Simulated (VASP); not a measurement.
# ZnPt (Pmmm) in VASP: further runs

Runs on ZnPt. Level: PBEsol. Tasks: single point.

Program: VASP 6.6.1. These are calculated values, not measurements. Logs are shortened: lines on timing, memory, paths and dates and some standing lists are left out, and cuts for length are marked.

## Step 1: The cell of the first run

The structure is orthorhombic, space group Pmmm (No. 47). Conventional cell: a = 2.721 Å, b = 2.864 Å, c = 3.510 Å, α = 90.00°, β = 90.00°, γ = 90.00°. Zn (site symmetry mmm) has 8 Pt at 2.64 Å and 6 Zn at 2.72 to 3.51 Å within 3.6 Å. Pt (site symmetry mmm) has 8 Zn at 2.64 Å and 6 Pt at 2.72 to 3.51 Å within 3.6 Å.

## Step 2: Single point, PBEsol (strain -0.0500 x Voigt [1, 0, 0, 0, 0, 0])

File INCAR:

```
SYSTEM = ZnPt
PREC = Accurate
ENCUT = 520
EDIFF = 1E-6
ISMEAR = 0
SIGMA = 0.15
LREAL = .False.
LASPH = .True.
NELM = 60
ALGO = Fast
ISIF = 2
LWAVE = .False.
LCHARG = .False.
GGA = PS
NBANDS = 18
```

File KPOINTS:

```
regular mesh
0
Gamma
  16 16 14
  0 0 0
```

File POSCAR:

```
ZnPt
1.0
    2.7208000000      0.0000000000      0.0000000000
    0.0000000000      2.8640000000      0.0000000000
    0.0000000000      0.0000000000      3.5100000000
Zn Pt
1 1
Direct
    0.5000000000      0.5000000000      0.5000000000
    0.0000000000      0.0000000000      0.0000000000
```

Potentials or basis: VASP PAW PBE potentials, release 64 (Zn, Pt).

Run with:

```sh
> cat potpaw_PBE.64/Zn/POTCAR potpaw_PBE.64/Pt/POTCAR > POTCAR
> mpirun -np 1 vasp_std > vasp.out
```

OUTCAR:

```text
SYSTEM = ZnPt
   PREC = Accurate
   ENCUT = 520
   EDIFF = 1E-6
   ISMEAR = 0
   LREAL = .False.
   LASPH = .True.
   NELM = 60
   ISIF = 2
   GGA = PS

 ion  position               nearest neighbor table
   1  0.500  0.500  0.500-   2 2.64   2 2.64   2 2.64   2 2.64   2 2.64   2 2.64   2 2.64   2 2.64

   2  0.000  0.000  0.000-   1 2.64   1 2.64   1 2.64   1 2.64   1 2.64   1 2.64   1 2.64   1 2.64

  LATTYP: Found a simple orthorhombic cell.
 ALAT       =     2.7208000000
 B/A-ratio  =     1.0526315789
 C/A-ratio  =     1.2900617465

  Lattice vectors:

 A1 = (   2.7208000000,   0.0000000000,   0.0000000000)
 A2 = (   0.0000000000,   2.8640000000,   0.0000000000)
 A3 = (   0.0000000000,   0.0000000000,   3.5100000000)

Analysis of symmetry for initial positions (statically):
=====================================================================
 Subroutine PRICEL returns:
 Original cell was already a primitive cell.

 Routine SETGRP: Setting up the symmetry group for a
 simple orthorhombic supercell.

 Subroutine GETGRP returns: Found  8 space group operations
 (whereof  8 operations were pure point group operations)
 out of a pool of  8 trial point group operations.

The static configuration has the point symmetry D_2h.

Analysis of symmetry for dynamics (positions and initial velocities):
=====================================================================
 Subroutine PRICEL returns:
 Original cell was already a primitive cell.

 Routine SETGRP: Setting up the symmetry group for a
 simple orthorhombic supercell.

 Subroutine GETGRP returns: Found  8 space group operations
 (whereof  8 operations were pure point group operations)
 out of a pool of  8 trial point group operations.

The dynamic configuration has the point symmetry D_2h.

 Subroutine INISYM returns: Found  8 space group operations
 (whereof  8 operations are pure point group operations),
 and found     1 'primitive' translations

----------------------------------------------------------------------------------------

                                     Primitive cell

  volume of cell :      27.3512

  direct lattice vectors                    reciprocal lattice vectors
     2.720800000  0.000000000  0.000000000     0.367538959  0.000000000  0.000000000
     0.000000000  2.864000000  0.000000000     0.000000000  0.349162011  0.000000000
     0.000000000  0.000000000  3.510000000     0.000000000  0.000000000  0.284900285

  length of vectors
     2.720800000  2.864000000  3.510000000     0.367538959  0.349162011  0.284900285

  position of ions in fractional coordinates (direct lattice)
     0.500000000  0.500000000  0.500000000
     0.000000000  0.000000000  0.000000000

  ion indices of the primitive-cell ions
   primitive index   ion index
                 1           1
                 2           2

----------------------------------------------------------------------------------------

 KPOINTS: regular mesh

Automatic generation of k-mesh.
 Grid dimensions read from file:
 generate k-points for:   16   16   14

 Generating k-lattice:

  Cartesian coordinates                     Fractional coordinates (reciprocal lattice)
     0.022971185  0.000000000  0.000000000     0.062500000  0.000000000  0.000000000
     0.000000000  0.021822626  0.000000000     0.000000000  0.062500000  0.000000000
     0.000000000  0.000000000  0.020350020     0.000000000  0.000000000  0.071428571

  Length of vectors
     0.022971185  0.021822626  0.020350020

  Shift w.r.t. Gamma in fractional coordinates (k-lattice)
     0.000000000  0.000000000  0.000000000

 Subroutine IBZKPT returns following result:
 ===========================================

 Found    648 irreducible k-points:

 Following reciprocal coordinates:
            Coordinates               Weight
  0.000000  0.000000  0.000000      1.000000
  0.062500  0.000000  0.000000      2.000000
  0.125000  0.000000  0.000000      2.000000
  0.187500  0.000000  0.000000      2.000000
  0.250000  0.000000  0.000000      2.000000
  0.312500  0.000000  0.000000      2.000000
[... 16 lines left out ...]
  0.250000  0.125000  0.000000      4.000000
  0.312500  0.125000  0.000000      4.000000
 [... further k-points ...]
   k-points           NKPTS =    648   k-points in BZ     NKDIM =    648   number of bands    NBANDS=     18
   number of dos      NEDOS =    301   number of ions     NIONS =      2
   total plane-waves  NPLWV =  13440
   dimension x,y,z NGX =    20 NGY =   24 NGZ =   28
   dimension x,y,z NGXF=    40 NGYF=   48 NGZF=   56
   ions per type =               1   1
   NGX,Y,Z   is equivalent  to a cutoff of  12.22, 13.93, 13.26 a.u.
   NGXF,Y,Z  is equivalent  to a cutoff of  24.44, 27.86, 26.52 a.u.
 SYSTEM =  ZnPt
   PREC   = accura    normal or accurate (medium, high low for compatibility)
   ISTART =      0    job   : 0-new  1-cont  2-samecut
   ICHARG =      2    charge: 1-file 2-atom 10-const
   ISPIN  =      1    spin polarized calculation?
   LNONCOLLINEAR =      F non collinear calculations
   LSORBIT =      F    spin-orbit coupling
   LASPH  =      T    aspherical Exc in radial PAW
   ENCUT  =  520.0 eV  38.22 Ry    6.18 a.u.   5.06  5.33  6.53*2*pi/ulx,y,z
   NELM   =     60;   NELMIN=  2; NELMDL= -5     # of ELM steps
   EDIFF  = 0.1E-05   stopping-criterion for ELM
   LREAL  =      F    real-space projection
   EDIFFG = 0.1E-04   stopping-criterion for IOM
   NSW    =      0    number of steps for IOM
   IBRION =     -1    ionic relax: 0-MD 1-quasi-New 2-CG
   NFREE  =      0    steps in history (QN), initial steepest desc. (CG)
   ISIF   =      2    stress and relaxation
   ISYM   =      2    0-nonsym 1-usesym 2-fastsym
   POTIM  = 0.5000    time-step for ionic-motion
   TEBEG  =    0.0;   TEEND  =   0.0 temperature during run
   PSTRESS=    0.0 pullay stress
   NELECT =      22.0000    total number of electrons
   NUPDOWN=      -1.0000    fix difference up-down
   EMIN   =  10.00;   EMAX   =-10.00  energy-range for DOS
   EFERMI =   0.00;   METHOD = LEGACY
   ISMEAR =     0;   SIGMA  =   0.15  broadening in eV -4-tet -1-fermi 0-gaus
   EFERMI_NEDOS =   21; number of points for ismear=-14 and -15
   IALGO  =     68    algorithm
   IMIX   =      4    mixing-type and parameters
     AMIX     =   0.40;   BMIX     =  1.00
     AMIX_MAG =   1.60;   BMIX_MAG =  1.00
  volume/ion in A,a.u.               =      13.68        92.29
  Fermi-wavevector in a.u.,A,eV,Ry     =   1.522498  2.877105 31.538318  2.318001
  Thomas-Fermi vector in A             =   2.631069
   LORBIT       =      0    0 simple, 1 ext, 2 COOP (PROOUT), +10 PAW based schemes
   GGA     = PS    functional components
   LHFCALC =     F    Hartree Fock is set to
   AEXX    =    0.0000 exact exchange contribution
   IVDW    =     0    specifies the selected vdW correction
   LEPSILON=     F    determine dielectric tensor
   LRPA    =     F    only Hartree local field effects (RPA)
 non-spin polarized calculation
 RMM-DIIS sequential band-by-band and
 Gauss-broadening in eV      SIGMA  =   0.15
  energy-cutoff  :      520.00
  volume of cell :       27.35
 maximum number of plane-waves:       754
   NGX = 11   NGY = 11   NGZ = 13

 number of electron      22.0000009 magnetization

 Free energy of the ion-electron system (eV)
  ---------------------------------------------------
  ext. energy  EPLUGINS =         0.00000000
  ---------------------------------------------------
  free energy    TOTEN  =        -9.63520129 eV

  energy without entropy =       -9.62979465  energy(sigma->0) =       -9.63249797

 E-fermi :   7.8869     XC(G=0): -13.2674

 val. band max:        7.8863946020   @ k =   0.1250   0.1875   0.3571
 cond. band min:       7.8901534980   @ k =   0.4375   0.5000   0.2143
 fundamental gap:      0.0037588959
 Fermi energy:         7.8869146531

 k-point     1 :       0.0000    0.0000    0.0000
  band No.  band energies     occupation
      1      -2.9955      2.00000
      2      -0.1099      2.00000
      3      -0.0091      2.00000
      4       0.7936      2.00000
      5       0.9334      2.00000
      6       1.1506      2.00000
[... 10 lines left out ...]
     17      24.7786      0.00000
     18      25.2579      0.00000

 k-point     2 :       0.0625    0.0000    0.0000
  band No.  band energies     occupation
      1      -2.8982      2.00000
      2      -0.0718      2.00000
      3       0.0162      2.00000
      4       0.8033      2.00000
      5       0.9196      2.00000
      6       1.1383      2.00000
[... 10 lines left out ...]
     17      25.3772      0.00000
     18      25.5833      0.00000

 k-point     3 :       0.1250    0.0000    0.0000
  band No.  band energies     occupation
      1      -2.6116      2.00000
      2       0.0248      2.00000
      3       0.0983      2.00000
      4       0.8312      2.00000
      5       0.8810      2.00000
      6       1.1038      2.00000
[... 10 lines left out ...]
     17      25.6639      0.00000
     18      27.5160      0.00000

 k-point     4 :       0.1875    0.0000    0.0000
  band No.  band energies     occupation
      1      -2.1518      2.00000
      2       0.1385      2.00000
      3       0.2475      2.00000
      4       0.8246      2.00000
      5       0.8733      2.00000
      6       1.0527      2.00000
[... 375 lines left out ...]
      4       0.7144      2.00000
      5       0.9196      2.00000
      6       1.0286      2.00000
[... 10 lines left out ...]
     17      26.1476      0.00000
     18      27.1257      0.00000

 k-point    23 :       0.2500    0.1250    0.0000
  band No.  band energies     occupation
      1      -1.2557      2.00000
      2       0.3412      2.00000
      3       0.4706      2.00000
      4       0.6641      2.00000
      5       0.9083      2.00000
      6       0.9885      2.00000
[... 10 lines left out ...]
     17      24.9706      0.00000
     18      26.7814      0.00000

 k-point    24 :       0.3125    0.1250    0.0000
  band No.  band energies     occupation
      1      -0.6075      2.00000
      2       0.4500      2.00000
      3       0.6097      2.00000
      4       0.6109      2.00000
      5       0.8948      2.00000
      6       1.0032      2.00000
[... 10 lines left out ...]
     17      23.4175      0.00000
     18      24.9876      0.00000

 [... further k-points ...]

------------------------ aborting loop because EDIFF is reached ----------------------------------------

  FORCE on cell =-STRESS in cart. coord.  units (eV):
  Direction    XX          YY          ZZ          XY          YZ          ZX
  --------------------------------------------------------------------------------------
  -------------------------------------------------------------------------------------
  Total        2.3701900     -0.0216146      0.5948501      0.0000000      0.0000000      0.0000000
  in kB      138.8407618     -1.2661367     34.8450741      0.0000000      0.0000000      0.0000000
  external PRESSURE =      57.4732331 kB  Pullay stress =       0.0000000 kB

 VOLUME and BASIS-vectors are now :
 -----------------------------------------------------------------------------
  energy-cutoff  :      520.00
  volume of cell :       27.35
      direct lattice vectors                 reciprocal lattice vectors
     2.720800000  0.000000000  0.000000000     0.367538959  0.000000000  0.000000000
     0.000000000  2.864000000  0.000000000     0.000000000  0.349162011  0.000000000
     0.000000000  0.000000000  3.510000000     0.000000000  0.000000000  0.284900285

 POSITION                                       TOTAL-FORCE (eV/Angst)
 -----------------------------------------------------------------------------------
      1.36040      1.43200      1.75500         0.000000      0.000000      0.000000
      0.00000      0.00000      0.00000         0.000000      0.000000      0.000000
 -----------------------------------------------------------------------------------
    total drift:                               -0.000000      0.000000      0.000000

  FREE ENERGIE OF THE ION-ELECTRON SYSTEM (eV)
  ---------------------------------------------------
  free  energy   TOTEN  =        -9.6352012853 eV

  energy  without entropy=       -9.6297946462  energy(sigma->0) =       -9.63249797
```

Run time: 4.7 min. Hardware: 1 thread of Oxide Virtual Turin-like, shared host; peak memory 0.39 GiB.

Results:

```yaml
Free_energy: -9.6352 eV
Pressure: 5.7 GPa
Band_gap_on_the_k_mesh: zero (bands 11 and 12 overlap by 5.19 eV)
```

Caveat: the cell differs from its parent crystal (strain -0.0500 x Voigt [1, 0, 0, 0, 0, 0]); the stress differs along the axes, from -0 to 14 GPa; the PAW data sets were made with another functional, which shifts forces and pressure a little; spin-orbit coupling is left out, which moves the levels of the heavy elements.

## Step 3: Single point, PBEsol (strain -0.0250 x Voigt [1, 0, 0, 0, 0, 0])

File INCAR:

```
SYSTEM = ZnPt
PREC = Accurate ; ENCUT = 520
EDIFF = 1E-6 ; ISMEAR = 0
SIGMA = 0.15 ; LREAL = .False.
LASPH = .True. ; NELM = 80
ALGO = Fast ; ISIF = 2
LWAVE = .False. ; LCHARG = .True.
GGA = PS ; LELF = .True.
LVHAR = .True. ; NBANDS = 18
```

File KPOINTS:

```
Automatic mesh
0
Gamma
  16 16 14
  0 0 0
```

Edit POSCAR of step 2 so:

```diff
@@ -2,3 +2,3 @@
 1.0
-    2.7208000000      0.0000000000      0.0000000000
+    2.7924000000      0.0000000000      0.0000000000
     0.0000000000      2.8640000000      0.0000000000
```

Potentials or basis: VASP PAW PBE potentials, release 64 (Zn, Pt).

Run with:

```sh
> cat potpaw_PBE.64/Zn/POTCAR potpaw_PBE.64/Pt/POTCAR > POTCAR
> mpirun -np 1 vasp_std > vasp.out
```

Wall time 5.7 min (1 thread of Oxide Virtual Turin-like, shared host); peak memory 0.4 GiB.

Results (log left out):

```yaml
Free_energy: -9.6719 eV
Pressure: -0.3 GPa
Band_gap_on_the_k_mesh: zero (bands 11 and 12 overlap by 4.94 eV)
```

Stress tensor (GPa, compression positive):
```
 3.06  0.00  0.00
 0.00 -2.91  0.00
 0.00  0.00 -1.14
```

Levels at points of the mesh, in eV from the Fermi level:
| k point | band 7 | band 8 | band 9 | band 10 | band 11 | band 12 | band 13 | band 14 | band 15 | band 16 |
| --- | --- | --- | --- | --- | --- | --- | --- | --- | --- | --- |
| (0.00, 0.00, 0.00) | -4.75 | -4.05 | -1.56 | -1.42 | -0.87 | 2.23 | 8.16 | 8.93 | 9.10 | 15.27 |
| (0.50, 0.00, 0.00) | -4.45 | -4.29 | -3.98 | -2.82 | -1.66 | 1.57 | 9.16 | 9.82 | 11.68 | 12.47 |
| (0.00, 0.50, 0.00) | -4.48 | -4.42 | -4.28 | -2.50 | -1.52 | 1.08 | 8.93 | 9.59 | 11.47 | 12.57 |
| (0.50, 0.50, 0.00) | -2.67 | -2.57 | -2.54 | -0.46 | -0.34 | 0.29 | 5.39 | 5.83 | 9.07 | 11.86 |
| (0.00, 0.00, 0.50) | -6.02 | -5.11 | -2.54 | -2.27 | -2.04 | -0.93 | 12.47 | 13.64 | 13.94 | 14.23 |
| (0.50, 0.00, 0.50) | -4.19 | -2.22 | -1.94 | -1.60 | -1.26 | -1.18 | 3.55 | 4.42 | 13.56 | 15.26 |
| (0.00, 0.50, 0.50) | -4.45 | -2.06 | -1.97 | -1.50 | -1.48 | -1.28 | 2.98 | 4.23 | 14.27 | 15.73 |
| (0.50, 0.50, 0.50) | -5.27 | -5.17 | -1.32 | 0.31 | 2.87 | 5.21 | 5.23 | 5.60 | 6.93 | 7.22 |

Caveat: the cell differs from its parent crystal (strain -0.0250 x Voigt [1, 0, 0, 0, 0, 0]); the stress differs along the axes, from -3 to 3 GPa; the PAW data sets were made with another functional, which shifts forces and pressure a little; spin-orbit coupling is left out, which moves the levels of the heavy elements.

## Step 4: Single point, PBEsol (strain +0.0250 x Voigt [1, 0, 0, 0, 0, 0])

File INCAR:

```
PREC = Accurate
ENCUT = 520
EDIFF = 1E-6
ISMEAR = 0
SIGMA = 0.15
LREAL = False
LASPH = True
NELM = 100
ALGO = Fast
ISIF = 2
LWAVE = False
LCHARG = False
GGA = PS
NBANDS = 18
```

File KPOINTS:

```
regular mesh
0
Gamma
  16 16 14
```

Edit POSCAR of step 3 so:

```diff
@@ -2,3 +2,3 @@
 1.0
-    2.7924000000      0.0000000000      0.0000000000
+    2.9356000000      0.0000000000      0.0000000000
     0.0000000000      2.8640000000      0.0000000000
```

Potentials or basis: VASP PAW PBE potentials, release 64 (Zn, Pt).

Run with:

```sh
> cat potpaw_PBE.64/Zn/POTCAR potpaw_PBE.64/Pt/POTCAR > POTCAR
> mpirun -np 1 vasp_std > vasp.out
```

OUTCAR:

```text
PREC = Accurate
   ENCUT = 520
   EDIFF = 1E-6
   ISMEAR = 0
   LREAL = False
   LASPH = True
   NELM = 100
   ISIF = 2
   GGA = PS

 ion  position               nearest neighbor table
   1  0.500  0.500  0.500-   2 2.70   2 2.70   2 2.70   2 2.70   2 2.70   2 2.70   2 2.70   2 2.70

   2  0.000  0.000  0.000-   1 2.70   1 2.70   1 2.70   1 2.70   1 2.70   1 2.70   1 2.70   1 2.70

  LATTYP: Found a simple orthorhombic cell.
 ALAT       =     2.8640000000
 B/A-ratio  =     1.0250000000
 C/A-ratio  =     1.2255586592

[... 696 lines left out ...]

  FORCE on cell =-STRESS in cart. coord.  units (eV):
  Direction    XX          YY          ZZ          XY          YZ          ZX
  --------------------------------------------------------------------------------------
  -------------------------------------------------------------------------------------
  Total       -2.1954361     -1.3979717     -1.5865257      0.0000000      0.0000000      0.0000000
  in kB     -119.1939945    -75.8982825    -86.1352023      0.0000000      0.0000000      0.0000000
  external PRESSURE =     -93.7424931 kB  Pullay stress =       0.0000000 kB

 VOLUME and BASIS-vectors are now :
 -----------------------------------------------------------------------------
  energy-cutoff  :      520.00
  volume of cell :       29.51
      direct lattice vectors                 reciprocal lattice vectors
     2.935600000  0.000000000  0.000000000     0.340645865  0.000000000  0.000000000
     0.000000000  2.864000000  0.000000000     0.000000000  0.349162011  0.000000000
     0.000000000  0.000000000  3.510000000     0.000000000  0.000000000  0.284900285

 POSITION                                       TOTAL-FORCE (eV/Angst)
 -----------------------------------------------------------------------------------
      1.46780      1.43200      1.75500         0.000000      0.000000      0.000000
      0.00000      0.00000      0.00000         0.000000      0.000000      0.000000
 -----------------------------------------------------------------------------------
    total drift:                                0.000000      0.000000     -0.000000

  FREE ENERGIE OF THE ION-ELECTRON SYSTEM (eV)
  ---------------------------------------------------
  free  energy   TOTEN  =        -9.6257362609 eV

  energy  without entropy=       -9.6213021681  energy(sigma->0) =       -9.62351921
```

It took 7.6 min on 1 thread of Oxide Virtual Turin-like, shared host; peak memory 0.41 GiB.

Results:

```
Free energy            : -9.6257 eV
Pressure               : -9.4 GPa
Band gap on the k mesh : zero (bands 11 and 12 overlap by 4.48 eV)
```

Levels at points of the mesh, in eV from the Fermi level:
```tsv
k point	band 9	band 10	band 11	band 12	band 13	band 14
(0.00, 0.00, 0.00)	-1.53	-1.40	-0.95	2.63	7.70	8.58
(0.50, 0.00, 0.00)	-4.02	-2.42	-1.49	0.81	9.06	9.64
(0.00, 0.50, 0.00)	-3.98	-2.70	-1.62	1.25	9.27	9.85
(0.50, 0.50, 0.00)	-2.41	-0.45	-0.33	0.09	4.77	5.32
(0.00, 0.00, 0.50)	-2.47	-2.23	-1.74	-1.01	12.15	13.07
(0.50, 0.00, 0.50)	-1.80	-1.50	-1.34	-1.18	2.65	3.99
(0.00, 0.50, 0.50)	-1.69	-1.61	-1.12	-1.09	3.16	4.17
(0.50, 0.50, 0.50)	-1.20	0.10	2.60	5.02	5.05	5.42
```

Caveat: the cell differs from its parent crystal (strain +0.0250 x Voigt [1, 0, 0, 0, 0, 0]); the cell stands under tension; the PAW data sets were made with another functional, which shifts forces and pressure a little; spin-orbit coupling is left out, which moves the levels of the heavy elements.

## Step 5: Overview

| cell | gap on the mesh (eV) | pressure (GPa) |
| --- | --- | --- |
| a = 2.721, b = 2.864, c = 3.510 Å, 2 atoms | none | 5.7 |
| a = 2.792, b = 2.864, c = 3.510 Å, 2 atoms | none | -0.3 |
| a = 2.936, b = 2.864, c = 3.510 Å, 2 atoms | none | -9.4 |

Alike in all rows: task single point; level PBEsol; potentials or basis VASP PAW PBE potentials, release 64 (Zn, Pt); no spin polarisation; k mesh 16 × 16 × 14; cutoff (eV) 520; smearing gaussian 0.15 eV.

Caveats: the PAW data sets were made with another functional, which shifts forces and pressure a little; spin-orbit coupling is left out, which moves the levels of the heavy elements; the stress differs along the axes, from -0 to 14 GPa (at least some runs); the stress differs along the axes, from -3 to 3 GPa (at least some runs); the cell stands under tension (at least some runs).

Total energies depend on the potentials used, so only differences within one code and one set of settings carry meaning.
